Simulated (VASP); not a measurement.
# Si (Fd-3m) in VASP: single point with LDA

Aim: the single point of Si with LDA.

All numbers are computed with VASP 6.6.1; they aren't measurements. Logs are shortened: lines on timing, memory, paths and dates and some standing lists are left out, and cuts for length are marked.

**1. The crystal as given**

It takes space group Fd-3m (No. 227, cubic). Conventional cell: a = 5.427 Å, b = 5.427 Å, c = 5.427 Å, α = 90.00°, β = 90.00°, γ = 90.00°. Si (site symmetry -43m) is surrounded by 4 Si at 2.35 Å.

**2. Single point, LDA**

Input file INCAR:

```
SYSTEM = Si
  ALGO = Normal
  EDIFF = 1E-6
  ENCUT = 520
  GGA = CA
  ISIF = 2
  ISMEAR = 0
  LASPH = .True.
  LCHARG = .False.
  LREAL = .False.
  LUSENCCL = .False.
  LWAVE = .False.
  NBANDS = 11
  NELM = 100
  PREC = Accurate
  SIGMA = 0.01
```

Input file KPOINTS:

```
k-points
0
Gamma
  4 4 4
  0 0 0
```

Input file POSCAR:

```
Si
1.0
    0.0000000000      2.7135600000      2.7135600000
    2.7135600000      0.0000000000      2.7135600000
    2.7135600000      2.7135600000      0.0000000000
Si
2
Direct
    0.2500000000      0.2500000000      0.2500000000
    0.0000000000      0.0000000000      0.0000000000
```

Potentials or basis: VASP PAW LDA potentials, release 64 (Si).

Command:

```bash
cat potpaw_LDA.64/Si/POTCAR > POTCAR
mpirun -np 1 vasp_std > vasp.out
```

OUTCAR:

```text
SYSTEM = Si
   EDIFF = 1E-6
   ENCUT = 520
   GGA = CA
   ISIF = 2
   ISMEAR = 0
   LASPH = .True.
   LREAL = .False.
   NELM = 100
   PREC = Accurate

 ion  position               nearest neighbor table
   1  0.250  0.250  0.250-   2 2.35   2 2.35   2 2.35   2 2.35
   2  0.000  0.000  0.000-   1 2.35   1 2.35   1 2.35   1 2.35

  LATTYP: Found a face centered cubic cell.
 ALAT       =     5.4271200000

  Lattice vectors:

 A1 = (   0.0000000000,   2.7135600000,   2.7135600000)
 A2 = (   2.7135600000,   0.0000000000,   2.7135600000)
 A3 = (   2.7135600000,   2.7135600000,   0.0000000000)

Analysis of symmetry for initial positions (statically):
=====================================================================
 Subroutine PRICEL returns:
 Original cell was already a primitive cell.

 Routine SETGRP: Setting up the symmetry group for a
 face centered cubic supercell.

 Subroutine GETGRP returns: Found 48 space group operations
 (whereof 24 operations were pure point group operations)
 out of a pool of 48 trial point group operations.

The static configuration has the point symmetry T_d .
 The point group associated with its full space group is O_h .

Analysis of symmetry for dynamics (positions and initial velocities):
=====================================================================
 Subroutine PRICEL returns:
 Original cell was already a primitive cell.

 Routine SETGRP: Setting up the symmetry group for a
 face centered cubic supercell.

 Subroutine GETGRP returns: Found 48 space group operations
 (whereof 24 operations were pure point group operations)
 out of a pool of 48 trial point group operations.

The dynamic configuration has the point symmetry T_d .
 The point group associated with its full space group is O_h .

 Subroutine INISYM returns: Found 48 space group operations
 (whereof 24 operations are pure point group operations),
 and found     1 'primitive' translations

----------------------------------------------------------------------------------------

                                     Primitive cell

  volume of cell :      39.9621

  direct lattice vectors                    reciprocal lattice vectors
     0.000000000  2.713560000  2.713560000    -0.184259792  0.184259792  0.184259792
     2.713560000  0.000000000  2.713560000     0.184259792 -0.184259792  0.184259792
     2.713560000  2.713560000  0.000000000     0.184259792  0.184259792 -0.184259792

  length of vectors
     3.837553354  3.837553354  3.837553354     0.319147321  0.319147321  0.319147321

  position of ions in fractional coordinates (direct lattice)
     0.250000000  0.250000000  0.250000000
     0.000000000  0.000000000  0.000000000

  ion indices of the primitive-cell ions
   primitive index   ion index
                 1           1
                 2           2

----------------------------------------------------------------------------------------

 KPOINTS: k-points

Automatic generation of k-mesh.
 Grid dimensions read from file:
 generate k-points for:    4    4    4

 Generating k-lattice:

  Cartesian coordinates                     Fractional coordinates (reciprocal lattice)
    -0.046064948  0.046064948  0.046064948     0.250000000  0.000000000  0.000000000
     0.046064948 -0.046064948  0.046064948     0.000000000  0.250000000  0.000000000
     0.046064948  0.046064948 -0.046064948     0.000000000  0.000000000  0.250000000

  Length of vectors
     0.079786830  0.079786830  0.079786830

  Shift w.r.t. Gamma in fractional coordinates (k-lattice)
     0.000000000  0.000000000  0.000000000

 Subroutine IBZKPT returns following result:
 ===========================================

 Found      8 irreducible k-points:

 Following reciprocal coordinates:
            Coordinates               Weight
  0.000000  0.000000  0.000000      1.000000
  0.250000  0.000000  0.000000      8.000000
  0.500000  0.000000  0.000000      4.000000
  0.250000  0.250000  0.000000      6.000000
  0.500000  0.250000  0.000000     24.000000
 -0.250000  0.250000  0.000000     12.000000
  0.500000  0.500000  0.000000      3.000000
 -0.250000  0.500000  0.250000      6.000000
   k-points           NKPTS =      8   k-points in BZ     NKDIM =      8   number of bands    NBANDS=     11
   number of dos      NEDOS =    301   number of ions     NIONS =      2
   total plane-waves  NPLWV =  27000
   dimension x,y,z NGX =    30 NGY =   30 NGZ =   30
   dimension x,y,z NGXF=    60 NGYF=   60 NGZF=   60
   ions per type =               2
   NGX,Y,Z   is equivalent  to a cutoff of  13.00, 13.00, 13.00 a.u.
   NGXF,Y,Z  is equivalent  to a cutoff of  25.99, 25.99, 25.99 a.u.
 SYSTEM =  Si
   PREC   = accura    normal or accurate (medium, high low for compatibility)
   ISTART =      0    job   : 0-new  1-cont  2-samecut
   ICHARG =      2    charge: 1-file 2-atom 10-const
   ISPIN  =      1    spin polarized calculation?
   LNONCOLLINEAR =      F non collinear calculations
   LSORBIT =      F    spin-orbit coupling
   LASPH  =      T    aspherical Exc in radial PAW
   ENCUT  =  520.0 eV  38.22 Ry    6.18 a.u.   7.14  7.14  7.14*2*pi/ulx,y,z
   NELM   =    100;   NELMIN=  2; NELMDL= -5     # of ELM steps
   EDIFF  = 0.1E-05   stopping-criterion for ELM
   LREAL  =      F    real-space projection
   EDIFFG = 0.1E-04   stopping-criterion for IOM
   NSW    =      0    number of steps for IOM
   IBRION =     -1    ionic relax: 0-MD 1-quasi-New 2-CG
   NFREE  =      0    steps in history (QN), initial steepest desc. (CG)
   ISIF   =      2    stress and relaxation
   ISYM   =      2    0-nonsym 1-usesym 2-fastsym
   POTIM  = 0.5000    time-step for ionic-motion
   TEBEG  =    0.0;   TEEND  =   0.0 temperature during run
   PSTRESS=    0.0 pullay stress
   NELECT =       8.0000    total number of electrons
   NUPDOWN=      -1.0000    fix difference up-down
   EMIN   =  10.00;   EMAX   =-10.00  energy-range for DOS
   EFERMI =   0.00;   METHOD = LEGACY
   ISMEAR =     0;   SIGMA  =   0.01  broadening in eV -4-tet -1-fermi 0-gaus
   EFERMI_NEDOS =   21; number of points for ismear=-14 and -15
   IALGO  =     38    algorithm
   IMIX   =      4    mixing-type and parameters
     AMIX     =   0.40;   BMIX     =  1.00
     AMIX_MAG =   1.60;   BMIX_MAG =  1.00
  volume/ion in A,a.u.               =      19.98       134.84
  Fermi-wavevector in a.u.,A,eV,Ry     =   0.957684  1.809760 12.478691  0.917158
  Thomas-Fermi vector in A             =   2.086724
   LORBIT       =      0    0 simple, 1 ext, 2 COOP (PROOUT), +10 PAW based schemes
   GGA     = CA    functional components
   LHFCALC =     F    Hartree Fock is set to
   AEXX    =    0.0000 exact exchange contribution
   IVDW    =     0    specifies the selected vdW correction
   LEPSILON=     F    determine dielectric tensor
   LRPA    =     F    only Hartree local field effects (RPA)
 non-spin polarized calculation
 Gauss-broadening in eV      SIGMA  =   0.01
  energy-cutoff  :      520.00
  volume of cell :       39.96
 maximum number of plane-waves:      1090
 NGX is ok and might be reduce to    30
   NGX = 15   NGY = 15   NGZ = 15

 number of electron       8.0000000 magnetization

 Free energy of the ion-electron system (eV)
  ---------------------------------------------------
  ext. energy  EPLUGINS =         0.00000000
  ---------------------------------------------------
  free energy    TOTEN  =       -11.71955595 eV

  energy without entropy =      -11.71955595  energy(sigma->0) =      -11.71955595

 E-fermi :   5.8794     XC(G=0):  -9.5977

 val. band max:        5.8356799619   @ k =   0.0000   0.0000   0.0000
 cond. band min:       6.4050996469   @ k =   0.5000   0.5000   0.0000
 fundamental gap:      0.5694196850
 Fermi energy:         5.8793808520

 k-point     1 :       0.0000    0.0000    0.0000
  band No.  band energies     occupation
      1      -6.1476      2.00000
      2       5.8357      2.00000
      3       5.8357      2.00000
      4       5.8357      2.00000
      5       8.3393      0.00000
      6       8.3393      0.00000
      7       8.3393      0.00000
      8       9.0660      0.00000
      9      13.4873      0.00000
     10      13.5409      0.00000
     11      13.5409      0.00000

 k-point     2 :       0.2500    0.0000    0.0000
  band No.  band energies     occupation
      1      -5.3450      2.00000
      2       1.8800      2.00000
      3       5.0714      2.00000
      4       5.0714      2.00000
      5       7.7553      0.00000
      6       9.2797      0.00000
      7       9.2797      0.00000
      8      12.6088      0.00000
      9      12.9722      0.00000
     10      12.9722      0.00000
     11      14.5780      0.00000

 k-point     3 :       0.5000    0.0000    0.0000
  band No.  band energies     occupation
      1      -3.7990      2.00000
      2      -1.1798      2.00000
      3       4.6343      2.00000
      4       4.6343      2.00000
      5       7.2571      0.00000
      6       9.1006      0.00000
      7       9.1006      0.00000
      8      13.3127      0.00000
      9      16.3402      0.00000
     10      16.3402      0.00000
     11      16.9790      0.00000

 k-point     4 :       0.2500    0.2500    0.0000
  band No.  band energies     occupation
      1      -5.0624      2.00000
      2       2.3086      2.00000
      3       3.9302      2.00000
      4       3.9302      2.00000
      5       6.8498      0.00000
      6       8.8405      0.00000
      7      11.5312      0.00000
      8      11.5312      0.00000
      9      13.7771      0.00000
     10      14.7490      0.00000
     11      17.0065      0.00000

 k-point     5 :       0.5000    0.2500    0.0000
  band No.  band energies     occupation
      1      -3.4170      2.00000
      2      -0.5660      2.00000
      3       2.2558      2.00000
      4       3.6166      2.00000
      5       7.2298      0.00000
      6      10.1745      0.00000
      7      11.4873      0.00000
      8      11.6858      0.00000
      9      15.8915      0.00000
     10      16.3074      0.00000
     11      17.9386      0.00000

 k-point     6 :      -0.2500    0.2500    0.0000
  band No.  band energies     occupation
      1      -4.0950      2.00000
      2       0.3406      2.00000
      3       2.0300      2.00000
      4       4.5012      2.00000
      5       8.1778      0.00000
      6      10.5589      0.00000
      7      10.8679      0.00000
      8      11.8519      0.00000
      9      12.2127      0.00000
     10      15.3421      0.00000
     11      18.2814      0.00000

 k-point     7 :       0.5000    0.5000    0.0000
  band No.  band energies     occupation
      1      -1.9916      2.00000
      2      -1.9916      2.00000
      3       2.9658      2.00000
      4       2.9658      2.00000
      5       6.4051      0.00000
      6       6.4051      0.00000
      7      15.8194      0.00000
      8      15.8194      0.00000
      9      16.7534      0.00000
     10      16.7534      0.00000
     11      18.3393      0.00000

 k-point     8 :      -0.2500    0.5000    0.2500
  band No.  band energies     occupation
      1      -1.8214      2.00000
      2      -1.8214      2.00000
      3       1.9284      2.00000
      4       1.9284      2.00000
      5       9.9933      0.00000
      6       9.9933      0.00000
      7      10.7484      0.00000
      8      10.7484      0.00000
      9      16.3189      0.00000
     10      16.3189      0.00000
     11      18.7745      0.00000

------------------------ aborting loop because EDIFF is reached ----------------------------------------

  FORCE on cell =-STRESS in cart. coord.  units (eV):
  Direction    XX          YY          ZZ          XY          YZ          ZX
  --------------------------------------------------------------------------------------
  -------------------------------------------------------------------------------------
  Total       -0.1645334     -0.1645334     -0.1645334     -0.0000000     -0.0000000     -0.0000000
  in kB       -6.5965415     -6.5965415     -6.5965415     -0.0000000     -0.0000000     -0.0000000
  external PRESSURE =      -6.5965415 kB  Pullay stress =       0.0000000 kB

 VOLUME and BASIS-vectors are now :
 -----------------------------------------------------------------------------
  energy-cutoff  :      520.00
  volume of cell :       39.96
      direct lattice vectors                 reciprocal lattice vectors
     0.000000000  2.713560000  2.713560000    -0.184259792  0.184259792  0.184259792
     2.713560000  0.000000000  2.713560000     0.184259792 -0.184259792  0.184259792
     2.713560000  2.713560000  0.000000000     0.184259792  0.184259792 -0.184259792

 POSITION                                       TOTAL-FORCE (eV/Angst)
 -----------------------------------------------------------------------------------
      1.35678      1.35678      1.35678        -0.000000     -0.000000     -0.000000
      0.00000      0.00000      0.00000         0.000000      0.000000      0.000000
 -----------------------------------------------------------------------------------
    total drift:                               -0.000000     -0.000000     -0.000000

  FREE ENERGIE OF THE ION-ELECTRON SYSTEM (eV)
  ---------------------------------------------------
  free  energy   TOTEN  =       -11.7195559540 eV

  energy  without entropy=      -11.7195559539  energy(sigma->0) =      -11.71955595
```

Wall time 9.2 s (1 × NVIDIA H100 80GB with 1 thread of Intel Xeon Platinum 8481C at 2.70GHz (Sapphire Rapids), shared host); peak memory 1.1 GiB.

Results:

```
Free energy            : -11.7196 eV
Pressure               : -0.7 GPa
Band gap on the k mesh : 0.57 eV, indirect (least direct gap 2.50 eV)
```

Levels at points of the mesh, in eV from the valence-band top:
| k point | band 2 | band 3 | band 4 | band 5 | band 6 | band 7 |
| --- | --- | --- | --- | --- | --- | --- |
| (0.00, 0.00, 0.00) | 0.00 | 0.00 | 0.00 | 2.50 | 2.50 | 2.50 |
| (0.50, 0.00, 0.00) | -7.02 | -1.20 | -1.20 | 1.42 | 3.26 | 3.26 |
| (0.50, 0.50, 0.00) | -7.83 | -2.87 | -2.87 | 0.57 | 0.57 | 9.98 |

Caveat: the k mesh is coarse (spacing up to 0.50 Å⁻¹), so the values aren't converged. A k mesh can miss the band edges.
